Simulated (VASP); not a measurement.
# CaF2 (Fluorite): how cutoff and mesh change the relaxed cell, part 2 of 2

Aim: test the relaxed volume of CaF2 (Fluorite) against cutoff and mesh. The starting structure is a measured crystal structure from the Crystallography Open Database. The first relaxation on each setting starts from this cell expanded by 3 % in volume.

VASP 6.6.1.

Results so far: reference 13.32 Å³ an atom; a cutoff of 400 eV 12.35 Å³ an atom; a 4×4×4 mesh 13.32 Å³ an atom.

### 5. Relaxation with a cutoff of 680 eV

Level of this step: PBEsol; plane waves and PAW (Ca_sv, F) (VASP).

Against step 2 the input has ENCUT = 680. This run starts from the cell of an earlier relaxation, which isn't shown; the restart sets up the plane waves anew.

INCAR

```
SYSTEM = CaF2
PREC = Accurate
ENCUT = 680
EDIFF = 1E-06
NELM = 100
ISMEAR = 0
SIGMA = 0.03
LREAL = .FALSE.
ALGO = Normal
GGA = PS
NBANDS = 18
LORBIT = 11
LWAVE = .FALSE.
LCHARG = .FALSE.
KPAR = 8
IBRION = 2
NSW = 50
ISIF = 3
EDIFFG = -0.006
```

POSCAR

```
CaF2
1.0
    0.0000000000      2.7122486862      2.7122486862
    2.7122486862      0.0000000000      2.7122486862
    2.7122486862      2.7122486862      0.0000000000
Ca F
1 2
Direct
    0.0000000000      0.0000000000      0.0000000000
    0.7500000000      0.7500000000      0.7500000000
    0.2500000000      0.2500000000      0.2500000000
```

KPOINTS

```
Automatic mesh
0
Gamma
8 8 8
0 0 0
```

PAW data sets: Ca_sv and F (PBE family, release 64).

The run is started by

```bash
> mpirun -np 8 vasp_std
```

The program printed:

```text
[... set-up lines as in an earlier step ...]
 entering main loop
       N       E                     dE             d eps       ncg     rms          rms(c)
DAV:   1     0.248048686625E+03    0.24805E+03   -0.15802E+04  1044   0.168E+03
DAV:   2    -0.633749582952E+01   -0.25439E+03   -0.24734E+03  1300   0.402E+02
DAV:   3    -0.185189138086E+02   -0.12181E+02   -0.12146E+02  1144   0.933E+01
DAV:   4    -0.189836435228E+02   -0.46473E+00   -0.46424E+00  1754   0.138E+01
[...]
DAV:  11    -0.179079132636E+02   -0.93031E-05   -0.47433E-05  1444   0.582E-02    0.747E-03
DAV:  12    -0.179079192539E+02   -0.59904E-05   -0.12563E-05  1216   0.263E-02    0.414E-03
DAV:  13    -0.179079190118E+02    0.24213E-06   -0.24772E-06  1180   0.124E-02
   1 F= -.17907919E+02 E0= -.17907919E+02  d E =-.179079E+02
[...]
reached required accuracy - stopping structural energy minimisation
```

Wall time 6.8 s (8 MPI ranks of Intel Xeon Platinum 8375C at 2.90GHz (Ice Lake), shared host); peak memory 1.8 GiB.

From OUTCAR (step 5):

```text
  Total        0.0012127      0.0012127      0.0012127     -0.0000000      0.0000000      0.0000000
  in kB        0.0486920      0.0486920      0.0486920     -0.0000000      0.0000000      0.0000000
  external PRESSURE =       0.0486920 kB  Pullay stress =       0.0000000 kB

 POSITION                                       TOTAL-FORCE (eV/Angst)
 -----------------------------------------------------------------------------------
      0.00000      0.00000      0.00000         0.000000      0.000000      0.000000
      4.06837      4.06837      4.06837        -0.000000      0.000000     -0.000000
      1.35612      1.35612      1.35612         0.000000     -0.000000      0.000000
 -----------------------------------------------------------------------------------
    total drift:                                0.000000      0.000000      0.000000

  FREE ENERGIE OF THE ION-ELECTRON SYSTEM (eV)
  ---------------------------------------------------
  free  energy   TOTEN  =       -17.9079190118 eV

  energy  without entropy=      -17.9079190118  energy(sigma->0) =      -17.90791901

[... 2 parts as in an earlier step ...]

[... 2 further parts left out ...]
[key lines of the parts left out:]
E-fermi :  -0.7104
```

With a cutoff of 680 eV the cell ends at 13.301 Å³ an atom, -0.16 % from the reference; the bulk modulus is 88.2 GPa against 87.8 GPa.

### 6. Relaxation with a 10×10×10 mesh

Against step 2 the input has a 10×10×10 mesh. This run starts from the cell of an earlier relaxation, which isn't shown; the restart sets up the plane waves anew.

Edit INCAR of step 5 so:

```diff
@@ -2,3 +2,3 @@
 PREC = Accurate
-ENCUT = 680
+ENCUT = 520
 EDIFF = 1E-06
```

POSCAR

```
CaF2
1.0
    0.0000000000      2.7136896037      2.7136896037
    2.7136896037      0.0000000000      2.7136896037
    2.7136896037      2.7136896037      0.0000000000
Ca F
1 2
Direct
    0.0000000000      0.0000000000      0.0000000000
    0.7500000000      0.7500000000      0.7500000000
    0.2500000000      0.2500000000      0.2500000000
```

KPOINTS

```
Automatic mesh
0
Gamma
10 10 10
0 0 0
```

The run is started by

```bash
> mpirun -np 8 vasp_std
```

The program printed:

```text
[... set-up lines as in an earlier step ...]
 entering main loop
       N       E                     dE             d eps       ncg     rms          rms(c)
DAV:   1     0.214013844869E+03    0.21401E+03   -0.13710E+04  1692   0.135E+03
DAV:   2    -0.818623144662E+01   -0.22220E+03   -0.21663E+03  2096   0.359E+02
DAV:   3    -0.185899676995E+02   -0.10404E+02   -0.10373E+02  1848   0.836E+01
DAV:   4    -0.189810101965E+02   -0.39104E+00   -0.39070E+00  2810   0.126E+01
[...]
DAV:  11    -0.179002909383E+02   -0.86762E-05   -0.43559E-05  2254   0.559E-02    0.680E-03
DAV:  12    -0.179002971524E+02   -0.62141E-05   -0.15154E-05  1954   0.272E-02    0.456E-03
DAV:  13    -0.179002968587E+02    0.29372E-06   -0.32981E-06  2128   0.139E-02
   1 F= -.17900297E+02 E0= -.17900297E+02  d E =-.179003E+02
[...]
reached required accuracy - stopping structural energy minimisation
```

The job ended after 5.8 s (8 MPI ranks; peak memory 1.5 GiB).

Parts of OUTCAR (step 6):

```text
  Total        0.0017639      0.0017639      0.0017639     -0.0000000      0.0000000     -0.0000000
  in kB        0.0707097      0.0707097      0.0707097     -0.0000000      0.0000000     -0.0000000
  external PRESSURE =       0.0707097 kB  Pullay stress =       0.0000000 kB

 POSITION                                       TOTAL-FORCE (eV/Angst)
 -----------------------------------------------------------------------------------
      0.00000      0.00000      0.00000         0.000000      0.000000      0.000000
      4.07053      4.07053      4.07053        -0.000000     -0.000000     -0.000000
      1.35684      1.35684      1.35684         0.000000      0.000000      0.000000
 -----------------------------------------------------------------------------------
    total drift:                                0.000000     -0.000000      0.000000

  FREE ENERGIE OF THE ION-ELECTRON SYSTEM (eV)
  ---------------------------------------------------
  free  energy   TOTEN  =       -17.9002968587 eV

  energy  without entropy=      -17.9002968586  energy(sigma->0) =      -17.90029686

[... 1 part as in an earlier step ...]

[... 3 further parts left out ...]
[key lines of the parts left out:]
E-fermi :  -0.8599
```

With a 10×10×10 mesh the cell ends at 13.323 Å³ an atom, +0.00 % from the reference; the bulk modulus is 87.7 GPa against 87.8 GPa.

### 7. All runs side by side

```csv
run,volume (Å³/atom),change (%),bulk modulus (GPa),pressure left (GPa),core minutes
reference,13.323,-,87.8,0.0,1.84
a cutoff of 400 eV,12.355,-7.26,115.9,-0.07,4.51
a 4×4×4 mesh,13.322,-0.01,87.4,0.01,1.31
a cutoff of 680 eV,13.301,-0.16,88.2,0.0,2.48
a 10×10×10 mesh,13.323,0.0,87.7,0.01,2.08
```

Core minutes are wall time times ranks, summed over the relaxations behind a row (those for a bulk modulus apart), on shared hosts.

### 8. Summary of results

| Quantity | Value |
| --- | --- |
| volume of the reference | 13.32 Å³/atom |
| volume against the reference, a cutoff of 400 eV | -7.26 % |
| volume against the reference, a 4×4×4 mesh | -0.01 % |
| volume against the reference, a cutoff of 680 eV | -0.16 % |
| volume against the reference, a 10×10×10 mesh | +0.00 % |

**Reading.** The volume moves most with a cutoff of 400 eV: -7.26 % against the reference (520 eV, 8×8×8 mesh). On finer settings it changes by -0.16 % with a cutoff of 680 eV and +0.00 % with a 10×10×10 mesh. The relaxations stop with up to 0.07 GPa left, which at the bulk modulus found here is 0.08 % of the volume. That understates it: a restart alone still moved the volume by up to 2.7 %. A cell that shrinks at the lower cutoff is the usual mark of Pulay stress, the error that a plane-wave basis makes when it is kept while the volume changes. The bulk modulus is more sensitive: it changes by +32.0 % with a cutoff of 400 eV. Further runs on this material are not shown.

[Lines on the potential files, build, host, timing and source positions are cut from VASP's logs without a mark.]

[Logs are printed without paths, hosts, clocks, repeated set-up lines and the standing remarks that a program may print on its own settings, such as how far it seeks lower states.]

[Hosts, paths, dates, database ids (printed as entryN), source tags and the programs' standing remarks are cut or masked in the printed files.]
